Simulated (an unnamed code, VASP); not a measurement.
# Cross-check of TeO2 between VASP and the unnamed code, part 3 of 3

Aim: how closely do two programs agree when they are given the same cell, functional and k mesh? Of the first pair: The cell is taken from a series of runs on this material, whose earlier steps may have relaxed, scaled, displaced or heated it; both programs get it as it stands.

VASP 6.6.1 and the unnamed code.

So far: Set-up; the unnamed code: relaxation of cell and atoms, PBE with D3(BJ); VASP: relaxation of cell and atoms, PBE with D3(BJ); Comparison; the unnamed code: relaxation of cell and atoms, BLYP with D3(BJ).

### 6. VASP: relaxation of cell and atoms, BLYP with D3(BJ)

Level of this step: BLYP with D3(BJ); plane waves and PAW (Te, O) (VASP).

The same cell, functional (in two slightly different forms), mesh and smearing now go to VASP, with its own data sets.

File INCAR:

```
SYSTEM = TeO2
PREC = Accurate
ENCUT = 600
EDIFF = 1E-07
NELM = 120
ISMEAR = 0
SIGMA = 0.02
LREAL = .FALSE.
ALGO = Normal
GGA = B5
ALDAX = 1
AGGAX = 1
AGGAC = 1
ALDAC = 0
IVDW = 12
VDW_S6 = 1
VDW_S8 = 2.6996
VDW_A1 = 0.4298
VDW_A2 = 4.2359
NBANDS = 48
LORBIT = 11
LWAVE = .FALSE.
LCHARG = .FALSE.
ISIF = 3
IBRION = 2
NSW = 80
EDIFFG = -0.005
LASPH = .TRUE.
GGA_COMPAT = .FALSE.
NELMIN = 4
EFERMI = MIDGAP
KPAR = 2
```

File POSCAR:

```
TeO2
1.0
    4.7960000000      0.0000000000      0.0000000000
    0.0000000000      4.7960000000      0.0000000000
    0.0000000000      0.0000000000      7.6260000000
Te O
4 8
Direct
    0.0200000000      0.0200000000      0.0000000000
    0.4800000000      0.5200000000      0.2500000000
    0.9800000000      0.9800000000      0.5000000000
    0.5200000000      0.4800000000      0.7500000000
    0.1420000000      0.2680000000      0.1820000000
    0.2320000000      0.6420000000      0.4320000000
    0.8580000000      0.7320000000      0.6820000000
    0.7680000000      0.3580000000      0.9320000000
    0.6420000000      0.2320000000      0.5680000000
    0.7320000000      0.8580000000      0.3180000000
    0.3580000000      0.7680000000      0.0680000000
    0.2680000000      0.1420000000      0.8180000000
```

File KPOINTS:

```
Automatic mesh
0
Gamma
4 4 4
0 0 0
```

The projector-augmented-wave data sets are Te and O (PBE family, release 64).

Run with:

```sh
$ mpirun -np 2 vasp_std
```

Numbers of over 12 decimals in the logs are rounded to 6 here.

The program printed:

```text
[banner, memory and clock lines left out]
running    2 mpi-ranks, on    1 nodes
[...]
|                                                                             |
|               ----> ADVICE to this user running VASP <----                  |
|                                                                             |
|     You enforced a specific xc type in the INCAR file but a different       |
|     [... a line on the potential file left out ...]
|     I HOPE YOU KNOW WHAT YOU ARE DOING!                                     |
|                                                                             |

 LDA part: xc-table for (Slater(with rela. corr.)+VWN5), standard interpolation
 POSCAR, INCAR and KPOINTS ok, starting setup
[...]
entering main loop
       N       E                     dE             d eps       ncg     rms          rms(c)
DAV:   1     0.505480641578E+03    0.50548E+03   -0.38743E+04  1728   0.153E+03
DAV:   2    -0.349203400849E+02   -0.54040E+03   -0.52487E+03  2192   0.308E+02
[...]
DAV:   4    -0.775698572661E+02   -0.70994E+00   -0.70693E+00  1936   0.126E+01
[...]
DAV:  17    -0.594652702988E+02   -0.32530E-06   -0.25951E-07  1408   0.271E-03    0.178E-02
DAV:  18    -0.594652704805E+02   -0.18177E-06   -0.19547E-07  1000   0.188E-03    0.229E-03
DAV:  19    -0.594652704742E+02    0.63092E-08   -0.18310E-08   864   0.634E-04
   1 F= -.65395492E+02 E0= -.65395492E+02  d E =-.653955E+02
[... from here on, the cycles between the ionic steps are left out ...]
   2 F= -.65556343E+02 E0= -.65556343E+02  d E =-.160851E+00
  18 F= -.65686422E+02 E0= -.65686422E+02  d E =-.358284E-02
  19 F= -.65686645E+02 E0= -.65686645E+02  d E =-.223173E-03
  20 F= -.65686645E+02 E0= -.65686645E+02  d E =-.222936E-03
  21 F= -.65686825E+02 E0= -.65686825E+02  d E =-.179948E-03
  22 F= -.65687024E+02 E0= -.65687024E+02  d E =-.379011E-03
  23 F= -.65687043E+02 E0= -.65687043E+02  d E =-.398103E-03
  24 F= -.65687096E+02 E0= -.65687096E+02  d E =-.451766E-03
  25 F= -.65687159E+02 E0= -.65687159E+02  d E =-.625726E-04
  26 F= -.65687162E+02 E0= -.65687162E+02  d E =-.660679E-04
  27 F= -.65687170E+02 E0= -.65687170E+02  d E =-.733926E-05
  28 F= -.65687181E+02 E0= -.65687181E+02  d E =-.189769E-04
[...]
reached required accuracy - stopping structural energy minimisation
```

Parts of OUTCAR (step 6):

```text
 Edisp (eV)   -5.86896

 Edisp (eV)   -5.86785

  Total      -0.00709    -0.00709    -0.00388     0.00000     0.00000     0.00000
  in kB      -0.06429    -0.06429    -0.03513     0.00000     0.00000     0.00000
  external pressure =       -0.05 kB  Pullay stress =        0.00 kB

 POSITION                                       TOTAL-FORCE (eV/Angst)
 -----------------------------------------------------------------------------------
      0.08382      0.08382      0.00000        -0.000388     -0.000388      0.000000
      2.33673      2.50438      1.88572         0.000388     -0.000388      0.000000
      4.75728      4.75728      3.77145         0.000388      0.000388      0.000000
      2.50438      2.33673      5.65717        -0.000388      0.000388      0.000000
      0.67777      1.20710      1.45503        -0.000920      0.001599      0.001396
      1.21345      3.09833      3.34076        -0.001599     -0.000920      0.001396
      4.16333      3.63401      5.22648         0.000920     -0.001599      0.001396
      3.62765      1.74278      7.11221         0.001599      0.000920      0.001396
      3.09833      1.21345      4.20214        -0.000920     -0.001599     -0.001396
      3.63401      4.16333      2.31642        -0.001599      0.000920     -0.001396
      1.74278      3.62765      0.43069         0.000920      0.001599     -0.001396
      1.20710      0.67777      6.08787         0.001599     -0.000920     -0.001396
 -----------------------------------------------------------------------------------
    total drift:                               -0.000000      0.000000     -0.000000

  FREE ENERGIE OF THE ION-ELECTRON SYSTEM (eV)
  ---------------------------------------------------
  free  energy   TOTEN  =       -65.6871814507 eV

  energy  without entropy=      -65.6871814507  energy(sigma->0) =      -65.68718145

[... 2 parts as in an earlier step ...]

[... 2 further parts left out ...]
[key lines of the parts left out:]
E-fermi :   6.5889
```

The PAW data sets were made with PBE, which is usual practice but a small mismatch for other functionals.

### 7. Side by side

What differs besides the data sets and the points named for the pairs above, as far as they apply: the data sets hold 112 valence electrons in the unnamed code (on its default PAW (the set named soft_2) files) and 72 in VASP; the unnamed code makes its cores anew for this functional, VASP keeps those of its PBE data sets; VASP's log shows a relativistic correction to its local exchange, the unnamed code's none. Total energies have different zeros and are not compared.

Compared:

```
                                         quantity  unnamed   VASP  difference
                                      volume (Å³)  177.99  176.78     +0.69 %
edge a after relaxation, in the typed setting (Å)   4.852   4.841     +0.23 %
edge c after relaxation, in the typed setting (Å)   7.560   7.543     +0.22 %
```

### 8. VASP: relaxation of cell and atoms, RPBE

The relaxed volume is the usual yardstick between codes: in a stiff, nearly cubic crystal its relative difference is about their pressure difference at one cell divided by the bulk modulus.

INCAR, as its differences from that of step 6:

```diff
@@ -9,12 +9,3 @@
 ALGO = Normal
-GGA = B5
-ALDAX = 1
-AGGAX = 1
-AGGAC = 1
-ALDAC = 0
-IVDW = 12
-VDW_S6 = 1
-VDW_S8 = 2.6996
-VDW_A1 = 0.4298
-VDW_A2 = 4.2359
+GGA = RP
 NBANDS = 48
```

File POSCAR:

```
TeO2
1.0
    5.1616526405      0.0000000000      0.0000000000
    0.0000000000      5.1616526405      0.0000000000
    0.0000000000      0.0000000000      7.9106611346
Te O
4 8
Direct
    0.0510754073      0.0510754073      0.0000000000
    0.4489245927      0.5510754073      0.2500000000
    0.9489245927      0.9489245927      0.5000000000
    0.5510754073      0.4489245927      0.7500000000
    0.1500198368      0.2679551705      0.1834188598
    0.2320448295      0.6500198368      0.4334188598
    0.8499801632      0.7320448295      0.6834188598
    0.7679551705      0.3499801632      0.9334188598
    0.6500198368      0.2320448295      0.5665811402
    0.7320448295      0.8499801632      0.3165811402
    0.3499801632      0.7679551705      0.0665811402
    0.2679551705      0.1500198368      0.8165811402
```

KPOINTS is that of step 6.

Run with:

```sh
$ mpirun -np 2 vasp_std
```

The program printed:

```text
[banner, memory and clock lines left out]
running    2 mpi-ranks, on    1 nodes
[...]
[... a notice as in an earlier step ...]

 LDA part: xc-table for (Slater+PW92), standard interpolation
 POSCAR, INCAR and KPOINTS ok, starting setup
[...]
entering main loop
       N       E                     dE             d eps       ncg     rms          rms(c)
DAV:   1     0.523106185881E+03    0.52311E+03   -0.37394E+04  1728   0.150E+03
DAV:   2    -0.276268390717E+02   -0.55073E+03   -0.53401E+03  2264   0.300E+02
DAV:   3    -0.751310658425E+02   -0.47504E+02   -0.46873E+02  2008   0.950E+01
DAV:   4    -0.760103483638E+02   -0.87928E+00   -0.87482E+00  2072   0.136E+01
[...]
DAV:  19    -0.603140049912E+02   -0.46196E-06   -0.93855E-08  1016   0.140E-03    0.481E-03
DAV:  20    -0.603140051056E+02   -0.11445E-06   -0.19781E-08   888   0.662E-04    0.204E-03
DAV:  21    -0.603140051767E+02   -0.71046E-07   -0.14749E-08   888   0.541E-04
   1 F= -.60314005E+02 E0= -.60314005E+02  d E =-.603140E+02
[... from here on, the cycles between the ionic steps are left out ...]
   2 F= -.60313999E+02 E0= -.60313999E+02  d E =0.606308E-05
   3 F= -.60314114E+02 E0= -.60314114E+02  d E =-.109161E-03
   4 F= -.60314197E+02 E0= -.60314197E+02  d E =-.831210E-04
   5 F= -.60314201E+02 E0= -.60314201E+02  d E =-.869950E-04
   6 F= -.60314212E+02 E0= -.60314212E+02  d E =-.108849E-04
   7 F= -.60314212E+02 E0= -.60314212E+02  d E =-.107031E-04
   8 F= -.60314223E+02 E0= -.60314223E+02  d E =-.110778E-04
   9 F= -.60314248E+02 E0= -.60314248E+02  d E =-.355898E-04
[...]
reached required accuracy - stopping structural energy minimisation
```

From OUTCAR (step 8):

```text
  Total       -0.0463189     -0.0463189     -0.0119157      0.0000000      0.0000000      0.0000000
  in kB       -0.3530333     -0.3530333     -0.0908188      0.0000000      0.0000000      0.0000000
  external PRESSURE =      -0.2656285 kB  Pullay stress =       0.0000000 kB

 POSITION                                       TOTAL-FORCE (eV/Angst)
 -----------------------------------------------------------------------------------
      0.26195      0.26195      7.90419        -0.001006     -0.001006      0.000000
      2.31655      2.84046      1.97605         0.001006     -0.001006      0.000000
      4.89505      4.89505      3.95210         0.001006      0.001006      0.000000
      2.84046      2.31655      5.92814        -0.001006      0.001006      0.000000
      0.77339      1.38209      1.45000        -0.001102     -0.001440      0.001695
      1.19641      3.35190      3.42605         0.001440     -0.001102      0.001695
      4.38361      3.77492      5.40210         0.001102      0.001440      0.001695
      3.96059      1.80511      7.37815        -0.001440      0.001102      0.001695
      3.35190      1.19641      4.47814        -0.001102      0.001440     -0.001695
      3.77492      4.38361      2.50209         0.001440      0.001102     -0.001695
      1.80511      3.96059      0.52605         0.001102     -0.001440     -0.001695
      1.38209      0.77339      6.45419        -0.001440     -0.001102     -0.001695
 -----------------------------------------------------------------------------------
    total drift:                               -0.000000      0.000000      0.000000

  FREE ENERGIE OF THE ION-ELECTRON SYSTEM (eV)
  ---------------------------------------------------
  free  energy   TOTEN  =       -60.3142476254 eV

  energy  without entropy=      -60.3142476254  energy(sigma->0) =      -60.31424763

[... 2 parts as in an earlier step ...]

[... 2 further parts left out ...]
[key lines of the parts left out:]
E-fermi :   4.6197
```

### 9. The unnamed code: relaxation of cell and atoms, RPBE

Its own start cell and the same functional, mesh and smearing now go to the unnamed code, which takes its cutoff from its data sets.

The two relaxations start from unlike cells of this crystal, so only their ends are compared.

File input.yaml:

```yaml
crystal:
  lattice:
    - [4.796, 0.0, 0.0]
    - [0.0, 4.796, 0.0]
    - [0.0, 0.0, 7.626]
  atoms:
    - { symbol: Te, position: [0.02, 0.02, 0.0] }
    - { symbol: Te, position: [0.48, 0.52, 0.25] }
    - { symbol: Te, position: [0.98, 0.98, 0.5] }
    - { symbol: Te, position: [0.52, 0.48, 0.75] }
    - { symbol: O, position: [0.142, 0.268, 0.182] }
    - { symbol: O, position: [0.232, 0.642, 0.432] }
    - { symbol: O, position: [0.858, 0.732, 0.682] }
    - { symbol: O, position: [0.768, 0.358, 0.932] }
    - { symbol: O, position: [0.642, 0.232, 0.568] }
    - { symbol: O, position: [0.732, 0.858, 0.318] }
    - { symbol: O, position: [0.358, 0.768, 0.068] }
    - { symbol: O, position: [0.268, 0.142, 0.818] }
kpoints:
  mp_grid: { grid: [4, 4, 4] }
hamiltonian:
  xc: rpbe
scf:
  occupations: { method: gaussian, width: 0.02 }
output:
  forces: true
  stress: true
  eigenvalues: true
relax:
  adjacent_minimum: "off"
  f_tol: 0.005
  max_steps: 60
  cell: { stress_tol: 0.03 }
```

Run with:

```sh
$ dft run input.yaml --threads 8 --pin off --max-ram 16384MiB --backend cpu --events-out ev --progress --plain --runs-dir out
```

The program printed:

```text
[...]
Crystal: 12 atoms, lattice volume = 175.410 Å³
Basis set: ecut = 420 eV, 3341 PW (Γ), exchange–correlation on 72×72×108 points (8 copies of the dense FFT grid, shifted against one another)
Bands: 68, of which v1, the nominal top of the filled ones, is band 56 counted from 1 (55 counted from 0)
Symmetry: 8 space group operations
[...]
k-points: 18 of 64
[...]
- { symbol: O, position: [0.150199, 0.270328, 0.181870] }
    - { symbol: O, position: [0.229672, 0.650199, 0.431870] }
    - { symbol: O, position: [0.849801, 0.729672, 0.681870] }
    - { symbol: O, position: [0.770328, 0.349801, 0.931870] }
    - { symbol: O, position: [0.650199, 0.229672, 0.568130] }
    - { symbol: O, position: [0.729672, 0.849801, 0.318130] }
    - { symbol: O, position: [0.349801, 0.770328, 0.068130] }
    - { symbol: O, position: [0.270328, 0.150199, 0.818130] }
[key lines of the parts left out:]
SCF converged after 6 iterations
Free energy (F): -32500.953206 eV
Fermi energy:    7.059614 eV
P = ⅓ Tr σ = 0.0055 GPa (0.055 kbar)
```

Elapsed: 60 s, on 8 threads of Arm Neoverse V1, shared host; peak memory 1 GiB.

### 10. Differences

What differs besides the data sets and the points named for the pairs above, as far as they apply: the data sets hold 112 valence electrons in the unnamed code (on its default PAW (the set named soft_2) files) and 72 in VASP. Total energies have different zeros and are not compared.

Compared:

```
                                         quantity  unnamed   VASP  difference
                                      volume (Å³)  215.29  210.21     +2.42 %
edge a after relaxation, in the typed setting (Å)   5.198   5.157     +0.79 %
edge c after relaxation, in the typed setting (Å)   7.968   7.904     +0.81 %
```

### 11. Outcome

```
difference in volume (relaxation of cell and atoms, PBE with D3(BJ))  : 1.3 %
difference in volume (relaxation of cell and atoms, BLYP with D3(BJ)) : 0.69 %
difference in volume (relaxation of cell and atoms, RPBE)             : 2.4 %
```

What this shows: The difference in volume is 2.4 % (relaxation of cell and atoms, RPBE), beyond the 1.2 % picked in this series as the mark of a large difference, as far as the stopping tolerances let one tell. The data sets hold unlike numbers of valence electrons (112 in the unnamed code and 72 in VASP), so part of the differences may come from the potentials. What causes the difference of the relaxation of cell and atoms, PBE with D3(BJ) pair stays open here. What causes the difference of the relaxation of cell and atoms, RPBE pair stays open here. How closely two codes agree says nothing of how well the functional describes the real material.

[Lines on the potential files, build, host, timing and source positions are cut from VASP's logs without a mark.]

[Logs are printed without paths, hosts, clocks, repeated set-up lines and the standing remarks that a program may print on its own settings, such as how far it seeks lower states.]

[Hosts, paths, dates, database ids (printed as entryN), source tags and the programs' standing remarks are cut or masked in the printed files.]

[VASP runs that did not converge can be left out without a line of their own.]
